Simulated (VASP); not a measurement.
# ScPt (Pm-3m) in VASP: further runs

Runs on ScPt. Level: r2SCAN. Tasks: single point.

All numbers are computed with VASP 6.6.1; they aren't measurements. Logs are shortened: lines on timing, memory, paths and dates and some standing lists are left out, and cuts for length are marked.

### Step 1. The cell of the first run

It takes space group Pm-3m (No. 221, cubic). The conventional cell has a = 3.270 Å, b = 3.270 Å, c = 3.270 Å, α = 90.00°, β = 90.00°, γ = 90.00°. Within 3.7 Å of Sc (site symmetry m-3m) lie 8 Pt at 2.83 Å and 6 Sc at 3.27 Å. Pt (site symmetry m-3m) has 8 Sc at 2.83 Å and 6 Pt at 3.27 Å within 3.7 Å.

### Step 2. Single point, r2SCAN

File POSCAR:

```
ScPt
1.0
    3.2700000000      0.0000000000      0.0000000000
    0.0000000000      3.2700000000      0.0000000000
    0.0000000000      0.0000000000      3.2700000000
Sc Pt
1 1
Direct
    0.5000000000      0.5000000000      0.5000000000
    0.0000000000      0.0000000000      0.0000000000
```

File INCAR.step1:

```
  ALGO = Normal
  EDIFF = 1E-4
  ENCUT = 520
  GGA = PE
  ISMEAR = 0
  LASPH = True
  LCHARG = False
  LREAL = False
  LWAVE = True
  NBANDS = 18
  NELM = 100
  PREC = Accurate
  SIGMA = 0.1
```

File INCAR.step2:

```
  ALGO = Normal
  EDIFF = 1E-6
  ENCUT = 520
  ISIF = 2
  ISMEAR = 0
  ISTART = 1
  LASPH = True
  LCHARG = False
  LMIXTAU = True
  LREAL = False
  LWAVE = False
  METAGGA = R2SCAN
  NBANDS = 18
  NELM = 100
  PREC = Accurate
  SIGMA = 0.1
```

File KPOINTS:

```
k-points
0
Gamma
  16 16 16
```

Potentials or basis: VASP PAW PBE potentials, release 64 (Sc_sv, Pt).

Command:

```bash
$ cat potpaw_PBE.64/Sc_sv/POTCAR potpaw_PBE.64/Pt/POTCAR > POTCAR
$ cp INCAR.step1 INCAR
$ mpirun -np 1 vasp_std > vasp.out
$ cp INCAR.step2 INCAR
$ mpirun -np 1 vasp_std > vasp.out
```

OUTCAR:

```text
EDIFF = 1E-6
   ENCUT = 520
   ISIF = 2
   ISMEAR = 0
   ISTART = 1
   LASPH = True
   LREAL = False
   METAGGA = R2SCAN
   NELM = 100
   PREC = Accurate

 ion  position               nearest neighbor table
   1  0.500  0.500  0.500-   2 2.83   2 2.83   2 2.83   2 2.83   2 2.83   2 2.83   2 2.83   2 2.83

   2  0.000  0.000  0.000-   1 2.83   1 2.83   1 2.83   1 2.83   1 2.83   1 2.83   1 2.83   1 2.83

  LATTYP: Found a simple cubic cell.
 ALAT       =     3.2700000000

  Lattice vectors:

 A1 = (   3.2700000000,   0.0000000000,   0.0000000000)
 A2 = (   0.0000000000,   3.2700000000,   0.0000000000)
 A3 = (   0.0000000000,   0.0000000000,   3.2700000000)

Analysis of symmetry for initial positions (statically):
=====================================================================
 Subroutine PRICEL returns:
 Original cell was already a primitive cell.

 Routine SETGRP: Setting up the symmetry group for a
 simple cubic supercell.

 Subroutine GETGRP returns: Found 48 space group operations
 (whereof 48 operations were pure point group operations)
 out of a pool of 48 trial point group operations.

The static configuration has the point symmetry O_h .

Analysis of symmetry for dynamics (positions and initial velocities):
=====================================================================
 Subroutine PRICEL returns:
 Original cell was already a primitive cell.

 Routine SETGRP: Setting up the symmetry group for a
 simple cubic supercell.

 Subroutine GETGRP returns: Found 48 space group operations
 (whereof 48 operations were pure point group operations)
 out of a pool of 48 trial point group operations.

The dynamic configuration has the point symmetry O_h .

 Subroutine INISYM returns: Found 48 space group operations
 (whereof 48 operations are pure point group operations),
 and found     1 'primitive' translations

----------------------------------------------------------------------------------------

                                     Primitive cell

  volume of cell :      34.9658

  direct lattice vectors                    reciprocal lattice vectors
     3.270000000  0.000000000  0.000000000     0.305810398  0.000000000  0.000000000
     0.000000000  3.270000000  0.000000000     0.000000000  0.305810398  0.000000000
     0.000000000  0.000000000  3.270000000     0.000000000  0.000000000  0.305810398

  length of vectors
     3.270000000  3.270000000  3.270000000     0.305810398  0.305810398  0.305810398

  position of ions in fractional coordinates (direct lattice)
     0.500000000  0.500000000  0.500000000
     0.000000000  0.000000000  0.000000000

  ion indices of the primitive-cell ions
   primitive index   ion index
                 1           1
                 2           2

----------------------------------------------------------------------------------------

 KPOINTS: k-points

Automatic generation of k-mesh.
 Grid dimensions read from file:
 generate k-points for:   16   16   16

 Generating k-lattice:

  Cartesian coordinates                     Fractional coordinates (reciprocal lattice)
     0.019113150  0.000000000  0.000000000     0.062500000  0.000000000  0.000000000
     0.000000000  0.019113150  0.000000000     0.000000000  0.062500000  0.000000000
     0.000000000  0.000000000  0.019113150     0.000000000  0.000000000  0.062500000

  Length of vectors
     0.019113150  0.019113150  0.019113150

  Shift w.r.t. Gamma in fractional coordinates (k-lattice)
     0.000000000  0.000000000  0.000000000

 Subroutine IBZKPT returns following result:
 ===========================================

 Found    165 irreducible k-points:

 Following reciprocal coordinates:
            Coordinates               Weight
  0.000000  0.000000  0.000000      1.000000
  0.062500  0.000000  0.000000      6.000000
  0.125000  0.000000  0.000000      6.000000
  0.187500  0.000000  0.000000      6.000000
  0.250000  0.000000  0.000000      6.000000
  0.312500  0.000000  0.000000      6.000000
[... 16 lines left out ...]
  0.437500  0.125000  0.000000     24.000000
  0.500000  0.125000  0.000000     12.000000
 [... further k-points ...]
   k-points           NKPTS =    165   k-points in BZ     NKDIM =    165   number of bands    NBANDS=     18
   number of dos      NEDOS =    301   number of ions     NIONS =      2
   total plane-waves  NPLWV =  13824
   dimension x,y,z NGX =    24 NGY =   24 NGZ =   24
   dimension x,y,z NGXF=    48 NGYF=   48 NGZF=   48
   ions per type =               1   1
   NGX,Y,Z   is equivalent  to a cutoff of  12.20, 12.20, 12.20 a.u.
   NGXF,Y,Z  is equivalent  to a cutoff of  24.40, 24.40, 24.40 a.u.
 SYSTEM =  unknown system
   PREC   = accura    normal or accurate (medium, high low for compatibility)
   ISTART =      1    job   : 0-new  1-cont  2-samecut
   ICHARG =      0    charge: 1-file 2-atom 10-const
   ISPIN  =      1    spin polarized calculation?
   LNONCOLLINEAR =      F non collinear calculations
   LSORBIT =      F    spin-orbit coupling
   LASPH  =      T    aspherical Exc in radial PAW
   ENCUT  =  520.0 eV  38.22 Ry    6.18 a.u.   6.08  6.08  6.08*2*pi/ulx,y,z
   NELM   =    100;   NELMIN=  2; NELMDL=  0     # of ELM steps
   EDIFF  = 0.1E-05   stopping-criterion for ELM
   LREAL  =      F    real-space projection
   EDIFFG = 0.1E-04   stopping-criterion for IOM
   NSW    =      0    number of steps for IOM
   IBRION =     -1    ionic relax: 0-MD 1-quasi-New 2-CG
   NFREE  =      0    steps in history (QN), initial steepest desc. (CG)
   ISIF   =      2    stress and relaxation
   ISYM   =      2    0-nonsym 1-usesym 2-fastsym
   POTIM  = 0.5000    time-step for ionic-motion
   TEBEG  =    0.0;   TEEND  =   0.0 temperature during run
   PSTRESS=    0.0 pullay stress
   NELECT =      21.0000    total number of electrons
   NUPDOWN=      -1.0000    fix difference up-down
   EMIN   =  10.00;   EMAX   =-10.00  energy-range for DOS
   EFERMI =   0.00;   METHOD = LEGACY
   ISMEAR =     0;   SIGMA  =   0.10  broadening in eV -4-tet -1-fermi 0-gaus
   EFERMI_NEDOS =   21; number of points for ismear=-14 and -15
   IALGO  =     38    algorithm
   IMIX   =      4    mixing-type and parameters
     AMIX     =   0.40;   BMIX     =  1.00
     AMIX_MAG =   1.60;   BMIX_MAG =  1.00
  volume/ion in A,a.u.               =      17.48       117.98
  Fermi-wavevector in a.u.,A,eV,Ry     =   1.381233  2.610151 25.957245  1.907804
  Thomas-Fermi vector in A             =   2.506036
   LORBIT       =      0    0 simple, 1 ext, 2 COOP (PROOUT), +10 PAW based schemes
   METAGGA = R2SCAN    functional components
   LHFCALC =     F    Hartree Fock is set to
   AEXX    =    0.0000 exact exchange contribution
   IVDW    =     0    specifies the selected vdW correction
   LEPSILON=     F    determine dielectric tensor
   LRPA    =     F    only Hartree local field effects (RPA)
 non-spin polarized calculation
 Gauss-broadening in eV      SIGMA  =   0.10
  energy-cutoff  :      520.00
  volume of cell :       34.97
 maximum number of plane-waves:       968
   NGX = 13   NGY = 13   NGZ = 13

 number of electron      20.9999992 magnetization

 Free energy of the ion-electron system (eV)
  ---------------------------------------------------
  ext. energy  EPLUGINS =         0.00000000
  ---------------------------------------------------
  free energy    TOTEN  =       -65.49991245 eV

  energy without entropy =      -65.49527424  energy(sigma->0) =      -65.49759335

 E-fermi :   8.0785     XC(G=0): -12.9133

 val. band max:        8.0770047395   @ k =   0.4375   0.4375   0.1875
 cond. band min:       8.0870204251   @ k =   0.5000   0.4375   0.0000
 fundamental gap:      0.0100156856
 Fermi energy:         8.0784580865

 k-point     1 :       0.0000    0.0000    0.0000
  band No.  band energies     occupation
      1     -43.9761      2.00000
      2     -21.5343      2.00000
      3     -21.5343      2.00000
      4     -21.5343      2.00000
      5      -0.5126      2.00000
      6       2.5400      2.00000
[... 10 lines left out ...]
     17      15.6435      0.00000
     18      15.6435      0.00000

 k-point     2 :       0.0625    0.0000    0.0000
  band No.  band energies     occupation
      1     -43.9753      2.00000
      2     -21.5436      2.00000
      3     -21.5338      2.00000
      4     -21.5338      2.00000
      5      -0.4377      2.00000
      6       2.5662      2.00000
[... 10 lines left out ...]
     17      15.8992      0.00000
     18      15.8992      0.00000

 k-point     3 :       0.1250    0.0000    0.0000
  band No.  band energies     occupation
      1     -43.9729      2.00000
      2     -21.5702      2.00000
      3     -21.5325      2.00000
      4     -21.5325      2.00000
      5      -0.2172      2.00000
      6       2.6430      2.00000
[... 10 lines left out ...]
     17      16.5650      0.00000
     18      16.5650      0.00000

 k-point     4 :       0.1875    0.0000    0.0000
  band No.  band energies     occupation
      1     -43.9692      2.00000
      2     -21.6096      2.00000
      3     -21.5305      2.00000
      4     -21.5305      2.00000
      5       0.1341      2.00000
      6       2.7637      2.00000
[... 10 lines left out ...]
     17      17.4809      0.00000
     18      17.4809      0.00000

 k-point     5 :       0.2500    0.0000    0.0000
  band No.  band energies     occupation
      1     -43.9650      2.00000
      2     -21.6558      2.00000
      3     -21.5281      2.00000
      4     -21.5281      2.00000
      5       0.5883      2.00000
      6       2.9165      2.00000
[... 10 lines left out ...]
     17      18.5442      0.00000
     18      18.5442      0.00000

 k-point     6 :       0.3125    0.0000    0.0000
  band No.  band energies     occupation
      1     -43.9607      2.00000
      2     -21.7016      2.00000
      3     -21.5257      2.00000
      4     -21.5257      2.00000
      5       1.0962      2.00000
      6       3.0831      2.00000
[... 10 lines left out ...]
     17      19.6903      0.00000
     18      19.6903      0.00000

 k-point     7 :       0.3750    0.0000    0.0000
  band No.  band energies     occupation
      1     -43.9570      2.00000
      2     -21.7402      2.00000
      3     -21.5237      2.00000
      4     -21.5237      2.00000
      5       1.5779      2.00000
      6       3.2378      2.00000
[... 10 lines left out ...]
     17      20.8559      0.00000
     18      20.8559      0.00000

 k-point     8 :       0.4375    0.0000    0.0000
  band No.  band energies     occupation
      1     -43.9546      2.00000
      2     -21.7658      2.00000
      3     -21.5224      2.00000
      4     -21.5224      2.00000
      5       1.9277      2.00000
      6       3.3496      2.00000
[... 10 lines left out ...]
     17      21.9160      0.00000
     18      21.9160      0.00000
[... 229 lines left out ...]
     17      16.2533      0.00000
     18      17.9484      0.00000

 k-point    20 :       0.2500    0.1250    0.0000
  band No.  band energies     occupation
      1     -43.9620      2.00000
      2     -21.6516      2.00000
      3     -21.5606      2.00000
      4     -21.5253      2.00000
      5       0.8299      2.00000
      6       3.0309      2.00000
[... 10 lines left out ...]
     17      17.1249      0.00000
     18      18.8621      0.00000

 k-point    21 :       0.3125    0.1250    0.0000
  band No.  band energies     occupation
      1     -43.9578      2.00000
      2     -21.6962      2.00000
      3     -21.5574      2.00000
      4     -21.5226      2.00000
      5       1.3031      2.00000
      6       3.1835      2.00000
[... 10 lines left out ...]
     17      18.0137      0.00000
     18      19.8943      0.00000

 k-point    22 :       0.3750    0.1250    0.0000
  band No.  band energies     occupation
      1     -43.9543      2.00000
      2     -21.7337      2.00000
      3     -21.5546      2.00000
      4     -21.5202      2.00000
      5       1.7472      2.00000
      6       3.3316      2.00000
[... 10 lines left out ...]
     17      18.8356      0.00000
     18      20.9762      0.00000

 k-point    23 :       0.4375    0.1250    0.0000
  band No.  band energies     occupation
      1     -43.9519      2.00000
      2     -21.7587      2.00000
      3     -21.5527      2.00000
      4     -21.5187      2.00000
      5       2.0711      2.00000
      6       3.4546      2.00000
[... 10 lines left out ...]
     17      19.4938      0.00000
     18      22.0126      0.00000

 k-point    24 :       0.5000    0.1250    0.0000
  band No.  band energies     occupation
      1     -43.9511      2.00000
      2     -21.7674      2.00000
      3     -21.5521      2.00000
      4     -21.5181      2.00000
      5       2.1910      2.00000
      6       3.5116      2.00000
[... 10 lines left out ...]
     17      19.7851      0.00000
     18      21.7118      0.00000

 [... further k-points ...]

------------------------ aborting loop because EDIFF is reached ----------------------------------------

  FORCE on cell =-STRESS in cart. coord.  units (eV):
  Direction    XX          YY          ZZ          XY          YZ          ZX
  --------------------------------------------------------------------------------------
  -------------------------------------------------------------------------------------
  Total        0.5723594      0.5723594      0.5723594     -0.0000000      0.0000000      0.0000000
  in kB       26.2262456     26.2262456     26.2262456     -0.0000000      0.0000000      0.0000000
  external PRESSURE =      26.2262456 kB  Pullay stress =       0.0000000 kB

 VOLUME and BASIS-vectors are now :
 -----------------------------------------------------------------------------
  energy-cutoff  :      520.00
  volume of cell :       34.97
      direct lattice vectors                 reciprocal lattice vectors
     3.270000000  0.000000000  0.000000000     0.305810398  0.000000000  0.000000000
     0.000000000  3.270000000  0.000000000     0.000000000  0.305810398  0.000000000
     0.000000000  0.000000000  3.270000000     0.000000000  0.000000000  0.305810398

 POSITION                                       TOTAL-FORCE (eV/Angst)
 -----------------------------------------------------------------------------------
      1.63500      1.63500      1.63500         0.000000      0.000000      0.000000
      0.00000      0.00000      0.00000         0.000000      0.000000      0.000000
 -----------------------------------------------------------------------------------
    total drift:                                0.000000      0.000000     -0.000000

  FREE ENERGIE OF THE ION-ELECTRON SYSTEM (eV)
  ---------------------------------------------------
  free  energy   TOTEN  =       -65.4999124497 eV

  energy  without entropy=      -65.4952742438  energy(sigma->0) =      -65.49759335
```

Wall time 6.9 min (1 thread of Intel Xeon 8259CL, shared host); peak memory 0.23 GiB.

Results:

- Free energy: -65.4999 eV
- Pressure: 2.6 GPa
- Band gap on the k mesh: zero (an odd number of electrons rules out a gap without spin polarisation)

Caveat: the PAW data sets were made with another functional, which shifts forces and pressure a little; spin-orbit coupling is left out, which moves the levels of the heavy elements.

[end of part 1 of 2]
